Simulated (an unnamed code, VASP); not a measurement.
One calculation of YS, two programs

```xyz
2
Lattice="0.0000 2.7166 2.7985 2.7166 0.0000 2.7985 2.7166 2.7166 0.0000" Properties=species:S:1:pos:R:3 pbc="T T T"
Y     2.7166    2.7166    2.7985
S     0.0000    0.0000    0.0000
```

Change from the starting cell: z stretched by +2 % at fixed volume, crystal datasets.

Alike in both runs: task electric field gradients; functional PBE; k mesh 8 × 8 × 8; occupations fermi-dirac, width 0.01 eV; no spin polarisation.

```csv
,VASP,unnamed code
version,VASP 6.6.1,unnamed code
potentials or method,"VASP PAW PBE potentials, release 64 (Y_sv, S), cutoff 520 eV","all-electron PAW with datasets made for the crystal, scalar-relativistic"
```

VASP gave:

| Quantity | Value |
| --- | --- |
| pressure (GPa) | 2.5 |
| largest component of the traceless stress (GPa) | 4.38 |
| Vzz of the field gradient on the site that differs most (V/Å²) | 29.8 |

**Question.** What did the unnamed code give for the same quantities?

**Answer.** Pressure (GPa): 2.6; largest component of the traceless stress (GPa): 4.38; Vzz of the field gradient on the site that differs most (V/Å²): 32.4.

The unnamed code ran all-electron here, so the differences hold the error of VASP's frozen core and of both bases. The unnamed code warned: «gradients_without_spin_orbit».

How long it took:

- unnamed code: 5.4 s of wall time on 1 thread (processor not recorded), started by `dft run input.yaml --threads 1 --pin off --max-ram 2048MiB --backend cpu --events-out ev --progress --plain --runs-dir out`.

Each time is that of a single run on a host shared with other jobs, which can slow it. A time includes anything else that the run computed. The unnamed code was a development build. These times show the scale of the cost.
